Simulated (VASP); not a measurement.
# KCl (Sylvite): heat capacity and expansion from phonons, part 5 of 6

Wanted: volume, bulk modulus and heat capacity of KCl (Sylvite) against temperature. The start is a cell from a database of measured crystal structures.

VASP 6.6.1; PBEsol; plane waves and PAW (K_sv, Cl).

So far. Step 10 (Static energy at fixed volume, volume scale 0.98): Little changed from the start: no atom moved by 0.005 Å and no cell edge by 0.1 %.

### Step 12. Static energy at fixed volume, volume scale 1.06

System of this step: KCl (Sylvite). The structure is cubic, space group Fm-3m (No. 225). The conventional cell has a = 6.373 Å, b = 6.373 Å, c = 6.373 Å, α = 90.00°, β = 90.00°, γ = 90.00°. Nearest to K lie 6 Cl at 3.19 Å. Nearest to Cl lie 6 K at 3.19 Å. Farther neighbours and most contacts between anions are not listed.

INCAR

```
SYSTEM = KCl
PREC = Accurate
ENCUT = 400
EDIFF = 1E-08
NELM = 100
ISMEAR = 0
SIGMA = 0.05
LREAL = .FALSE.
ALGO = Normal
GGA = PS
NBANDS = 14
LORBIT = 11
LWAVE = .FALSE.
LCHARG = .FALSE.
KPAR = 12
IBRION = 2
NSW = 30
ISIF = 4
EDIFFG = -0.002
```

POSCAR

```
KCl
1.0
    0.0000000000      3.1862545615      3.1862545615
    3.1862545615      0.0000000000      3.1862545615
    3.1862545615      3.1862545615      0.0000000000
K Cl
1 1
Direct
    0.0000000000      0.0000000000      0.0000000000
    0.5000000000      0.5000000000      0.5000000000
```

KPOINTS

```
Automatic mesh
0
Gamma
9 9 9
0 0 0
```

Potentials, in the order of the species: K_sv and Cl (PBE family, release 64).

Launch:

```sh
$ mpirun -np 12 vasp_std
```

Output:

```text
[... set-up lines as in an earlier step ...]
 entering main loop
       N       E                     dE             d eps       ncg     rms          rms(c)
DAV:   1     0.857459332494E+02    0.85746E+02   -0.61792E+03   980   0.832E+02
DAV:   2    -0.189053975235E+01   -0.87636E+02   -0.81083E+02  1252   0.223E+02
DAV:   3    -0.704308077294E+01   -0.51525E+01   -0.51226E+01  1316   0.488E+01
DAV:   4    -0.727055434853E+01   -0.22747E+00   -0.22740E+00  1544   0.912E+00
[...]
DAV:  14    -0.701343732623E+01   -0.54689E-07   -0.65844E-08  1202   0.182E-03    0.856E-04
DAV:  15    -0.701343736970E+01   -0.43464E-07   -0.18496E-08  1256   0.742E-04    0.808E-05
DAV:  16    -0.701343737438E+01   -0.46794E-08   -0.92966E-10   670   0.215E-04
   1 F= -.70134374E+01 E0= -.70134374E+01  d E =-.701344E+01
[...]
reached required accuracy - stopping structural energy minimisation
```

The job ended after 3.2 s (12 MPI ranks of Intel Xeon 6975P-C (Granite Rapids), shared host; peak memory 2.1 GiB).

From OUTCAR (step 12):

```text
  Total       -0.3762769     -0.3762769     -0.3762769     -0.0000000      0.0000000      0.0000000
  in kB       -9.3185157     -9.3185157     -9.3185157     -0.0000000      0.0000000      0.0000000
  external PRESSURE =      -9.3185157 kB  Pullay stress =       0.0000000 kB

 POSITION                                       TOTAL-FORCE (eV/Angst)
 -----------------------------------------------------------------------------------
      0.00000      0.00000      0.00000        -0.000000      0.000000      0.000000
      3.18625      3.18625      3.18625         0.000000     -0.000000     -0.000000
 -----------------------------------------------------------------------------------
    total drift:                                0.000000      0.000000      0.000000

  FREE ENERGIE OF THE ION-ELECTRON SYSTEM (eV)
  ---------------------------------------------------
  free  energy   TOTEN  =        -7.0134373744 eV

  energy  without entropy=       -7.0134373744  energy(sigma->0) =       -7.01343737

[... 2 parts as in an earlier step ...]

[... 2 further parts left out ...]
[key lines of the parts left out:]
E-fermi :  -1.7243
```

### Step 13. Force constants in the supercell, volume scale 1.06

System of this step: KCl (Sylvite). The cell holds 54 atoms: 27 K and 27 Cl. Its edges and angles: a = 13.518 Å, b = 13.518 Å, c = 13.518 Å, α = 60.0°, β = 60.0°, γ = 60.0°. It derives from KCl (Sylvite), repeated 3×3×3.

INCAR

```
SYSTEM = KCl
PREC = Accurate
ENCUT = 400
EDIFF = 1E-07
NELM = 100
ISMEAR = 0
SIGMA = 0.05
LREAL = .FALSE.
ALGO = Normal
GGA = PS
NBANDS = 264
LWAVE = .FALSE.
LCHARG = .FALSE.
KPAR = 4
IBRION = 6
NSW = 1
NFREE = 2
POTIM = 0.015
ISIF = 0
ADDGRID = .TRUE.
```

POSCAR

```
KCl
1.0
    0.0000000000      9.5587636845      9.5587636845
    9.5587636845      0.0000000000      9.5587636845
    9.5587636845      9.5587636845      0.0000000000
K Cl
27 27
Direct
    0.0000000000      0.0000000000      0.0000000000
    0.0000000000      0.0000000000      0.3333333333
    0.0000000000      0.0000000000      0.6666666667
    0.0000000000      0.3333333333      0.0000000000
    0.0000000000      0.3333333333      0.3333333333
    0.0000000000      0.3333333333      0.6666666667
    0.0000000000      0.6666666667      0.0000000000
    0.0000000000      0.6666666667      0.3333333333
    0.0000000000      0.6666666667      0.6666666667
    0.3333333333      0.0000000000      0.0000000000
    0.3333333333      0.0000000000      0.3333333333
    0.3333333333      0.0000000000      0.6666666667
    0.3333333333      0.3333333333      0.0000000000
    0.3333333333      0.3333333333      0.3333333333
    0.3333333333      0.3333333333      0.6666666667
    0.3333333333      0.6666666667      0.0000000000
    0.3333333333      0.6666666667      0.3333333333
    0.3333333333      0.6666666667      0.6666666667
    0.6666666667      0.0000000000      0.0000000000
    0.6666666667      0.0000000000      0.3333333333
    0.6666666667      0.0000000000      0.6666666667
    0.6666666667      0.3333333333      0.0000000000
    0.6666666667      0.3333333333      0.3333333333
    0.6666666667      0.3333333333      0.6666666667
    0.6666666667      0.6666666667      0.0000000000
    0.6666666667      0.6666666667      0.3333333333
    0.6666666667      0.6666666667      0.6666666667
    0.1666666667      0.1666666667      0.1666666667
    0.1666666667      0.1666666667      0.5000000000
    0.1666666667      0.1666666667      0.8333333333
    0.1666666667      0.5000000000      0.1666666667
    0.1666666667      0.5000000000      0.5000000000
    0.1666666667      0.5000000000      0.8333333333
    0.1666666667      0.8333333333      0.1666666667
    0.1666666667      0.8333333333      0.5000000000
    0.1666666667      0.8333333333      0.8333333333
    0.5000000000      0.1666666667      0.1666666667
    0.5000000000      0.1666666667      0.5000000000
    0.5000000000      0.1666666667      0.8333333333
    0.5000000000      0.5000000000      0.1666666667
    0.5000000000      0.5000000000      0.5000000000
    0.5000000000      0.5000000000      0.8333333333
    0.5000000000      0.8333333333      0.1666666667
    0.5000000000      0.8333333333      0.5000000000
    0.5000000000      0.8333333333      0.8333333333
    0.8333333333      0.1666666667      0.1666666667
    0.8333333333      0.1666666667      0.5000000000
    0.8333333333      0.1666666667      0.8333333333
    0.8333333333      0.5000000000      0.1666666667
    0.8333333333      0.5000000000      0.5000000000
    0.8333333333      0.5000000000      0.8333333333
    0.8333333333      0.8333333333      0.1666666667
    0.8333333333      0.8333333333      0.5000000000
    0.8333333333      0.8333333333      0.8333333333
```

KPOINTS

```
Automatic mesh
0
Gamma
2 2 2
0 0 0
```

Launch:

```sh
$ mpirun -np 12 vasp_std
```

Output:

```text
[... set-up lines as in an earlier step ...]
 entering main loop
       N       E                     dE             d eps       ncg     rms          rms(c)
DAV:   1     0.323892014568E+04    0.32389E+04   -0.16987E+05  1584   0.118E+03
DAV:   2     0.127067611588E+03   -0.31119E+04   -0.30235E+04  1989   0.344E+02
DAV:   3    -0.184244920698E+03   -0.31131E+03   -0.31020E+03  2025   0.964E+01
DAV:   4    -0.195380919961E+03   -0.11136E+02   -0.11112E+02  2250   0.204E+01
[...]
DAV:  16    -0.189366280460E+03   -0.35183E-06   -0.22551E-07  1386   0.738E-04    0.695E-04
DAV:  17    -0.189366280638E+03   -0.17816E-06   -0.45733E-08  1125   0.446E-04    0.501E-04
DAV:  18    -0.189366280620E+03    0.18175E-07   -0.16075E-08  1053   0.293E-04
   1 F= -.18936628E+03 E0= -.18936628E+03  d E =-.275089E-21
[...]
2 F= -.18936611E+03 E0= -.18936611E+03  d E =-.240126E-21
[...]
3 F= -.18936611E+03 E0= -.18936611E+03  d E =-.254986E-21
[...]
4 F= -.18936611E+03 E0= -.18936611E+03  d E =-.299025E-21
[...]
5 F= -.18936611E+03 E0= -.18936611E+03  d E =-.261256E-21
 Finite differences progress:
  Degree of freedom:   2/  2
  Displacement:        2/  2
  Total:               4/  4
```

Wall time 25 min (12 MPI ranks); peak memory 19 GiB.

Parts of OUTCAR (step 13):

```text
 POSITION                                       TOTAL-FORCE (eV/Angst)
 -----------------------------------------------------------------------------------
      0.00000      0.00000      0.00000         0.000152      0.000594      0.000594
      3.18625      3.18625      0.00000        -0.002307     -0.000000      0.000010
      6.37251      6.37251      0.00000         0.000157      0.000591     -0.000591
      3.18625      0.00000      3.18625        -0.002307      0.000010     -0.000000
      6.37251      3.18625      3.18625        -0.004948     -0.000000     -0.000000
      9.55876      6.37251      3.18625         0.000456      0.000678     -0.000000
      6.37251      0.00000      6.37251         0.000157     -0.000591      0.000591
      9.55876      3.18625      6.37251         0.000456     -0.000000      0.000678
     12.74502      6.37251      6.37251        -0.000018     -0.000002     -0.000002
      0.00000      3.18625      3.18625        -0.005590     -0.000000     -0.000000
      3.18625      6.37251      3.18625        -0.002307     -0.000010     -0.000000
      6.37251      9.55876      3.18625         0.000460      0.000679     -0.000000
      3.18625      3.18625      6.37251        -0.002307     -0.000000     -0.000010
      6.37251      6.37251      6.37251         0.000157      0.000591      0.000591
[...]
-----------------------------------------------------------------------------------
    total drift:                               -0.000253      0.000000     -0.000005

  FREE ENERGIE OF THE ION-ELECTRON SYSTEM (eV)
  ---------------------------------------------------
  free  energy   TOTEN  =      -189.3661098698 eV

  energy  without entropy=     -189.3661098698  energy(sigma->0) =     -189.36610987

[... 1 part as in an earlier step ...]

[... 2 further parts left out ...]
[key lines of the parts left out:]
E-fermi :  -1.7121
```

### Step 14. Static energy at fixed volume, volume scale 1.08

System of this step: KCl (Sylvite). The structure is cubic, space group Fm-3m (No. 225). Conventional cell: a = 6.412 Å, b = 6.412 Å, c = 6.412 Å, α = 90.00°, β = 90.00°, γ = 90.00°. Nearest to K lie 6 Cl at 3.21 Å. Nearest to Cl lie 6 K at 3.21 Å. Farther neighbours and most contacts between anions are not listed.

INCAR

```
SYSTEM = KCl
PREC = Accurate
ENCUT = 400
EDIFF = 1E-08
NELM = 100
ISMEAR = 0
SIGMA = 0.05
LREAL = .FALSE.
ALGO = Normal
GGA = PS
NBANDS = 14
LORBIT = 11
LWAVE = .FALSE.
LCHARG = .FALSE.
KPAR = 12
IBRION = 2
NSW = 30
ISIF = 4
EDIFFG = -0.002
```

POSCAR

```
KCl
1.0
    0.0000000000      3.2061691696      3.2061691696
    3.2061691696      0.0000000000      3.2061691696
    3.2061691696      3.2061691696      0.0000000000
K Cl
1 1
Direct
    0.0000000000      0.0000000000      0.0000000000
    0.5000000000      0.5000000000      0.5000000000
```

KPOINTS

```
Automatic mesh
0
Gamma
9 9 9
0 0 0
```

Launch:

```sh
$ mpirun -np 12 vasp_std
```

Output:

```text
[... set-up lines as in an earlier step ...]
 entering main loop
       N       E                     dE             d eps       ncg     rms          rms(c)
DAV:   1     0.869799777398E+02    0.86980E+02   -0.60544E+03   980   0.823E+02
DAV:   2    -0.216353035292E+01   -0.89144E+02   -0.82123E+02  1286   0.226E+02
DAV:   3    -0.706947211969E+01   -0.49059E+01   -0.48831E+01  1328   0.474E+01
DAV:   4    -0.726837676192E+01   -0.19890E+00   -0.19886E+00  1554   0.853E+00
[...]
DAV:  14    -0.700563895919E+01   -0.60068E-07   -0.83519E-08  1178   0.205E-03    0.756E-04
DAV:  15    -0.700563899926E+01   -0.40061E-07   -0.16920E-08  1274   0.709E-04    0.777E-05
DAV:  16    -0.700563900427E+01   -0.50193E-08   -0.89868E-10   676   0.214E-04
   1 F= -.70056390E+01 E0= -.70056390E+01  d E =-.700564E+01
[...]
reached required accuracy - stopping structural energy minimisation
```

Run time: 4 s. Hardware: 12 MPI ranks; peak memory 2 GiB; 34 s of CPU time.

Parts of OUTCAR (step 14):

```text
  Total       -0.4835092     -0.4835092     -0.4835092     -0.0000000      0.0000000      0.0000000
  in kB      -11.7523857    -11.7523857    -11.7523857     -0.0000000      0.0000000      0.0000000
  external PRESSURE =     -11.7523857 kB  Pullay stress =       0.0000000 kB

 POSITION                                       TOTAL-FORCE (eV/Angst)
 -----------------------------------------------------------------------------------
      0.00000      0.00000      0.00000        -0.000000      0.000000      0.000000
      3.20617      3.20617      3.20617         0.000000     -0.000000     -0.000000
 -----------------------------------------------------------------------------------
    total drift:                                0.000000      0.000000      0.000000

  FREE ENERGIE OF THE ION-ELECTRON SYSTEM (eV)
  ---------------------------------------------------
  free  energy   TOTEN  =        -7.0056390043 eV

  energy  without entropy=       -7.0056390043  energy(sigma->0) =       -7.00563900

[... 2 parts as in an earlier step ...]

[... 2 further parts left out ...]
[key lines of the parts left out:]
E-fermi :  -1.8672
```

### Step 15. Side by side

Times are for 12 MPI ranks of Intel Xeon 6975P-C (Granite Rapids), shared host. Results by setting:

```tsv
no.	volume scale	energy at zero smearing (eV)	pressure (GPa)	time	memory (GiB)
1	0.98	-7.022	0.3962	3.8 s	2.1
2	1	-7.024	0.002040	3.6 s	2.1
3	1.02	-7.023	-0.3472	4.2 s	2.1
4	1.04	-7.019	-0.6571	3.4 s	2.1
5	1.06	-7.013	-0.9319	3.2 s	2.1
6	1.08	-7.006	-1.175	4 s	2.0
```

(Part 5 of 6 ends here.)

[Lines on the potential files, build, host, timing and source positions are cut from VASP's logs without a mark.]

[Logs are printed without paths, hosts, clocks, repeated set-up lines and the standing remarks that a program may print on its own settings, such as how far it seeks lower states.]

[Hosts, paths, dates, database ids (printed as entryN), source tags and the programs' standing remarks are cut or masked in the printed files.]

[In band tables of VASP the shares of atoms and orbitals are scaled to a sum of 1 inside the atoms' spheres.]
